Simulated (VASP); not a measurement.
# Y6Mg5Ga6 (a cell with a defect) in VASP: single point with PBE

Aim: the single point of Y6Mg5Ga6 (a cell with a defect) with PBE.

Program: VASP 6.6.1. These are calculated values, not measurements. Logs are shortened: lines on timing, memory, paths and dates and some standing lists are left out, and cuts for length are marked.

## 1. The crystal as given

The cell holds a defect, 17 atoms: a = 7.218 Å, b = 7.218 Å, c = 8.779 Å, α = 90.00°, β = 90.00°, γ = 60.00°.

## 2. Single point, PBE

Input file INCAR:

```
SYSTEM = Y6Mg5Ga6
ALGO = Normal ; EDIFF = 1E-7
ENCUT = 520 ; GGA = PE
ISIF = 2 ; ISMEAR = 1
LASPH = .True. ; LCHARG = .True.
LELF = .True. ; LREAL = .False.
LVHAR = .True. ; LWAVE = .False.
NBANDS = 91 ; NELM = 100
PREC = Accurate ; SIGMA = 0.15
```

Input file KPOINTS:

```
k-points
0
Gamma
  2 2 2
  0 0 0
```

Input file POSCAR:

```
Y6Mg5Ga6
1.0
    3.6091468300      6.2512256800      0.0000000000
   -3.6091480000      6.2512263500      0.0000000000
    0.0000000000      0.0000000000      8.7794500000
Y Ga Mg
6 6 5
Direct
    0.5674680340      0.4316324673      0.2380624071
    0.4348268069      0.0002606686      0.2596939444
    0.0007453492      0.5645296549      0.2359823224
    0.5674905865      0.4316467076      0.7607528945
    0.4348446019      0.0002241572      0.7391187375
    0.0007077923      0.5645452961      0.7628286510
    0.3384213318      0.3143720559     -0.0006084664
    0.6502876051      0.6868600148     -0.0005788518
   -0.0064081634     -0.0005499920      0.2573985842
    0.3321054690      0.3360265084      0.4994208065
    0.6707322023      0.6582683785      0.4993927866
   -0.0064044971     -0.0005526984      0.7414163757
    0.7610177227      0.0039479404     -0.0005938869
    0.2116369965     -0.1204663829     -0.0005904698
    0.2445726162      0.7487222697      0.4994077078
    0.7616562084     -0.0066220365      0.4994071383
   -0.0024680878      0.2444167733      0.4994056575
```

Potentials or basis: VASP PAW PBE potentials, release 64 (Y_sv, Ga_d, Mg).

Launch:

```bash
cat potpaw_PBE.64/Y_sv/POTCAR potpaw_PBE.64/Ga_d/POTCAR potpaw_PBE.64/Mg/POTCAR > POTCAR
mpirun -np 1 vasp_std > vasp.out
```

OUTCAR:

```text
SYSTEM = Y6Mg5Ga6
   EDIFF = 1E-7
   ENCUT = 520
   GGA = PE
   ISIF = 2
   ISMEAR = 1
   LASPH = .True.
   LREAL = .False.
   NELM = 100
   PREC = Accurate

 ion  position               nearest neighbor table
   1  0.567  0.432  0.238-   7 3.04   8 3.04   9 3.10  11 3.12  10 3.13  15 3.26  13 3.40  17 3.54
                            16 3.58  14 3.62   2 3.69   3 3.70   3 3.71   2 3.72   4 4.19
   2  0.435  0.000  0.260-  10 3.01  11 3.04   8 3.04   7 3.04  16 3.14  14 3.16   9 3.19  13 3.29
                            17 3.45  15 3.48   1 3.69   3 3.70   3 3.71   1 3.72   5 4.21
   3  0.001  0.565  0.236-   7 3.02   8 3.04   9 3.12  10 3.14  11 3.14  17 3.28  13 3.45  15 3.54
                            16 3.55   2 3.70   1 3.70   1 3.71   2 3.71  14 3.91   6 4.15
   4  0.567  0.432  0.761-   7 3.04   8 3.04  12 3.10  11 3.12  10 3.13  15 3.26  13 3.40  17 3.54
                            16 3.58  14 3.62   5 3.69   6 3.70   6 3.71   5 3.72   1 4.19
   5  0.435  0.000  0.739-  10 3.01  11 3.04   8 3.04   7 3.04  16 3.14  14 3.16  12 3.19  13 3.29
                            17 3.45  15 3.48   4 3.69   6 3.70   6 3.71   4 3.72   2 4.21
   6  0.001  0.565  0.763-   7 3.02   8 3.04  12 3.12  10 3.14  11 3.14  17 3.28  13 3.45  15 3.54
                            16 3.54   5 3.70   4 3.70   4 3.71   5 3.71  14 3.91   3 4.15
   7  0.338  0.314  0.999-  13 2.74   6 3.02   3 3.02   4 3.04   1 3.04   5 3.04   2 3.04
   8  0.650  0.687  0.999-  14 2.75  13 2.78   2 3.04   5 3.04   1 3.04   4 3.04   3 3.04   6 3.04

   9  0.994  0.999  0.257-  14 2.64  16 2.72  17 2.77  15 2.79  13 2.81   1 3.10   3 3.12   2 3.19

  10  0.332  0.336  0.499-  15 2.72  17 2.80  16 2.84   5 3.01   2 3.01   4 3.13   1 3.13   6 3.14
                             3 3.14
  11  0.671  0.658  0.499-  17 2.73  16 2.81  15 2.81   2 3.04   5 3.04   1 3.12   4 3.12   3 3.14
                             6 3.14
  12  0.994  0.999  0.741-  14 2.64  16 2.72  17 2.77  15 2.79  13 2.81   4 3.10   6 3.12   5 3.19

  13  0.761  0.004  0.999-   7 2.74   8 2.78  12 2.81   9 2.81  14 2.91   2 3.29   5 3.29   1 3.40
                             4 3.40   6 3.45   3 3.45
  14  0.212  0.880  0.999-   9 2.64  12 2.64   8 2.75  13 2.91   5 3.16   2 3.16   1 3.62   4 3.62
                             3 3.91   6 3.91
  15  0.245  0.749  0.499-  10 2.72  12 2.79   9 2.79  11 2.81  16 3.02  17 3.10   1 3.26   4 3.26
                             5 3.48   2 3.48   3 3.54   6 3.54
  16  0.762  0.993  0.499-   9 2.72  12 2.72  11 2.81  10 2.84  15 3.02  17 3.04   5 3.14   2 3.14
                             6 3.54   3 3.55   1 3.58   4 3.58
  17  0.998  0.244  0.499-  11 2.73   9 2.77  12 2.77  10 2.80  16 3.04  15 3.10   6 3.28   3 3.28
                             2 3.45   5 3.45   4 3.54   1 3.54

  LATTYP: Found a hexagonal cell.
 ALAT       =     7.2182948239
 C/A-ratio  =     1.2162775578

  Lattice vectors:

 A1 = (   3.6091480000,  -6.2512263500,   0.0000000000)
 A2 = (   3.6091468300,   6.2512256800,   0.0000000000)
 A3 = (   0.0000000000,   0.0000000000,   8.7794500000)

Analysis of symmetry for initial positions (statically):
=====================================================================
 Subroutine PRICEL returns:
 Original cell was already a primitive cell.

 Routine SETGRP: Setting up the symmetry group for a
 hexagonal supercell.

 Subroutine GETGRP returns: Found  1 space group operations
 (whereof  1 operations were pure point group operations)
 out of a pool of 24 trial point group operations.

The static configuration has the point symmetry C_1 .

Analysis of symmetry for dynamics (positions and initial velocities):
=====================================================================
 Subroutine PRICEL returns:
 Original cell was already a primitive cell.

 Routine SETGRP: Setting up the symmetry group for a
 hexagonal supercell.

 Subroutine GETGRP returns: Found  1 space group operations
 (whereof  1 operations were pure point group operations)
 out of a pool of 24 trial point group operations.

The dynamic configuration has the point symmetry C_1 .

 Subroutine INISYM returns: Found  1 space group operations
 (whereof  1 operations are pure point group operations),
 and found     1 'primitive' translations

----------------------------------------------------------------------------------------

                                     Primitive cell

[... 50 lines left out ...]

 KPOINTS: k-points

Automatic generation of k-mesh.
 Grid dimensions read from file:
 generate k-points for:    2    2    2

 Generating k-lattice:

  Cartesian coordinates                     Fractional coordinates (reciprocal lattice)
     0.069268441  0.039992162  0.000000000     0.500000000  0.000000000  0.000000000
    -0.069268433  0.039992149  0.000000000     0.000000000  0.500000000  0.000000000
     0.000000000  0.000000000  0.056951176     0.000000000  0.000000000  0.500000000

  Length of vectors
     0.079984310  0.079984297  0.056951176

  Shift w.r.t. Gamma in fractional coordinates (k-lattice)
     0.000000000  0.000000000  0.000000000

 Subroutine IBZKPT returns following result:
 ===========================================

 Found      8 irreducible k-points:

 Following reciprocal coordinates:
            Coordinates               Weight
  0.000000  0.000000  0.000000      1.000000
  0.500000  0.000000  0.000000      1.000000
  0.500000  0.500000  0.000000      1.000000
  0.000000  0.500000  0.000000      1.000000
  0.000000  0.000000  0.500000      1.000000
  0.500000  0.000000  0.500000      1.000000
  0.500000  0.500000  0.500000      1.000000
  0.000000  0.500000  0.500000      1.000000
   k-points           NKPTS =      8   k-points in BZ     NKDIM =      8   number of bands    NBANDS=     91
   number of dos      NEDOS =    301   number of ions     NIONS =     17
   total plane-waves  NPLWV = 204120
   dimension x,y,z NGX =    54 NGY =   54 NGZ =   70
   dimension x,y,z NGXF=   108 NGYF=  108 NGZF=  140
   ions per type =               6   6   5
   NGX,Y,Z   is equivalent  to a cutoff of  12.44, 12.44, 13.26 a.u.
   NGXF,Y,Z  is equivalent  to a cutoff of  24.87, 24.87, 26.51 a.u.
 SYSTEM =  Y6Mg5Ga6
   PREC   = accura    normal or accurate (medium, high low for compatibility)
   ISTART =      0    job   : 0-new  1-cont  2-samecut
   ICHARG =      2    charge: 1-file 2-atom 10-const
   ISPIN  =      1    spin polarized calculation?
   LNONCOLLINEAR =      F non collinear calculations
   LSORBIT =      F    spin-orbit coupling
   LASPH  =      T    aspherical Exc in radial PAW
   ENCUT  =  520.0 eV  38.22 Ry    6.18 a.u.  13.42 13.42 16.32*2*pi/ulx,y,z
   NELM   =    100;   NELMIN=  2; NELMDL= -5     # of ELM steps
   EDIFF  = 0.1E-06   stopping-criterion for ELM
   LREAL  =      F    real-space projection
   EDIFFG = 0.1E-05   stopping-criterion for IOM
   NSW    =      0    number of steps for IOM
   IBRION =     -1    ionic relax: 0-MD 1-quasi-New 2-CG
   NFREE  =      0    steps in history (QN), initial steepest desc. (CG)
   ISIF   =      2    stress and relaxation
   ISYM   =      2    0-nonsym 1-usesym 2-fastsym
   POTIM  = 0.5000    time-step for ionic-motion
   TEBEG  =    0.0;   TEEND  =   0.0 temperature during run
   PSTRESS=    0.0 pullay stress
   NELECT =     154.0000    total number of electrons
   NUPDOWN=      -1.0000    fix difference up-down
   EMIN   =  10.00;   EMAX   =-10.00  energy-range for DOS
   EFERMI =   0.00;   METHOD = LEGACY
   ISMEAR =     1;   SIGMA  =   0.15  broadening in eV -4-tet -1-fermi 0-gaus
   EFERMI_NEDOS =   21; number of points for ismear=-14 and -15
   IALGO  =     38    algorithm
   IMIX   =      4    mixing-type and parameters
     AMIX     =   0.40;   BMIX     =  1.00
     AMIX_MAG =   1.60;   BMIX_MAG =  1.00
  volume/ion in A,a.u.               =      23.30       157.26
  Fermi-wavevector in a.u.,A,eV,Ry     =   1.194793  2.257832 19.422731  1.427530
  Thomas-Fermi vector in A             =   2.330774
   LORBIT       =      0    0 simple, 1 ext, 2 COOP (PROOUT), +10 PAW based schemes
   GGA     = PE    functional components
   LHFCALC =     F    Hartree Fock is set to
   AEXX    =    0.0000 exact exchange contribution
   IVDW    =     0    specifies the selected vdW correction
   LEPSILON=     F    determine dielectric tensor
   LRPA    =     F    only Hartree local field effects (RPA)
 non-spin polarized calculation
 Methfessel and Paxton  Order N= 1 SIGMA  =   0.15
  energy-cutoff  :      520.00
  volume of cell :      396.16
 maximum number of plane-waves:     10719
 NGX is ok and might be reduce to    54
   NGX = 27   NGY = 27   NGZ = 33

 number of electron     154.0000014 magnetization

 Free energy of the ion-electron system (eV)
  ---------------------------------------------------
  ext. energy  EPLUGINS =         0.00000000
  ---------------------------------------------------
  free energy    TOTEN  =       -70.63257819 eV

  energy without entropy =      -70.62253142  energy(sigma->0) =      -70.62922926

 E-fermi :   3.6587     XC(G=0):  -9.8180

 val. band max:        3.6299764547   @ k =   0.0000   0.5000   0.5000
 cond. band min:       3.6735126034   @ k =   0.5000   0.0000   0.0000
 fundamental gap:      0.0435361488
 Fermi energy:         3.6587448402

 k-point     1 :       0.0000    0.0000    0.0000
  band No.  band energies     occupation
      1     -39.0986      2.00000
      2     -39.0967      2.00000
      3     -39.0605      2.00000
      4     -39.0588      2.00000
      5     -38.8835      2.00000
      6     -38.8816      2.00000
[... 725 lines left out ...]
     88       5.5536     -0.00000
     89       5.6292     -0.00000
 [bands above 89 left out]

------------------------ aborting loop because EDIFF is reached ----------------------------------------

  FORCE on cell =-STRESS in cart. coord.  units (eV):
  Direction    XX          YY          ZZ          XY          YZ          ZX
  --------------------------------------------------------------------------------------
  -------------------------------------------------------------------------------------
  Total        2.4835675      2.4980704      5.1300646      0.9001341      0.0000380     -0.0007556
  in kB       10.0442941     10.1029484     20.7475248      3.6404131      0.0001535     -0.0030559
  external PRESSURE =      13.6315891 kB  Pullay stress =       0.0000000 kB

 VOLUME and BASIS-vectors are now :
 -----------------------------------------------------------------------------
  energy-cutoff  :      520.00
  volume of cell :      396.16
      direct lattice vectors                 reciprocal lattice vectors
     3.609146830  6.251225680  0.000000000     0.138536881  0.079984323  0.000000000
    -3.609148000  6.251226350  0.000000000    -0.138536866  0.079984297  0.000000000
     0.000000000  0.000000000  8.779450000     0.000000000  0.000000000  0.113902352

 POSITION                                       TOTAL-FORCE (eV/Angst)
 -----------------------------------------------------------------------------------
      0.49025      6.24560      2.09006        -0.025498      0.021291     -0.007529
      1.56841      2.71983      2.27997        -0.036492     -0.000441     -0.039455
     -2.03478      3.53366      2.07180        -0.024380      0.030532     -0.013167
      0.49028      6.24583      6.67899        -0.025593      0.020006      0.007326
      1.56861      2.71971      6.48906        -0.037381      0.000084      0.039419
     -2.03497      3.53353      6.69722        -0.023223      0.031276      0.013209
[... 9 lines left out ...]
     -0.83632     10.97112      4.38452        -0.004671     -0.004230     -0.000021
      2.71810      7.76370      4.38451        -0.020579      0.008429      0.000012
 -----------------------------------------------------------------------------------
    total drift:                               -0.000195      0.001222      0.000568

  FREE ENERGIE OF THE ION-ELECTRON SYSTEM (eV)
  ---------------------------------------------------
  free  energy   TOTEN  =       -70.6325781867 eV

  energy  without entropy=      -70.6225314210  energy(sigma->0) =      -70.62922926
```

Wall time 7.8 min (1 thread of Intel Xeon 6975P-C (Granite Rapids), shared host); peak memory 0.62 GiB.

What came out:

- Free energy: -70.6326 eV
- Pressure: 1.4 GPa
- Largest force: 0.545 eV/Å
- Band gap on the k mesh: none (metal or under the smearing width)

Forces in eV/Å, atoms in the order of the input:
```
Y   -0.025  0.021 -0.008
Y   -0.036  0.000 -0.039
Y   -0.024  0.031 -0.013
Y   -0.026  0.020  0.007
Y   -0.037  0.000  0.039
Y   -0.023  0.031  0.013
Ga  -0.080  0.099  0.000
Ga   0.016  0.014  0.000
Ga  -0.027  0.023 -0.002
Ga  -0.017  0.012  0.000
Ga  -0.030  0.023  0.000
Ga  -0.027  0.023  0.002
Mg  -0.044  0.027  0.000
Mg   0.430 -0.335  0.000
Mg  -0.024  0.007  0.000
Mg  -0.005 -0.004  0.000
Mg  -0.021  0.008  0.000
```

Caveat: the k mesh is coarse (spacing up to 0.50 Å⁻¹), so the values aren't converged.
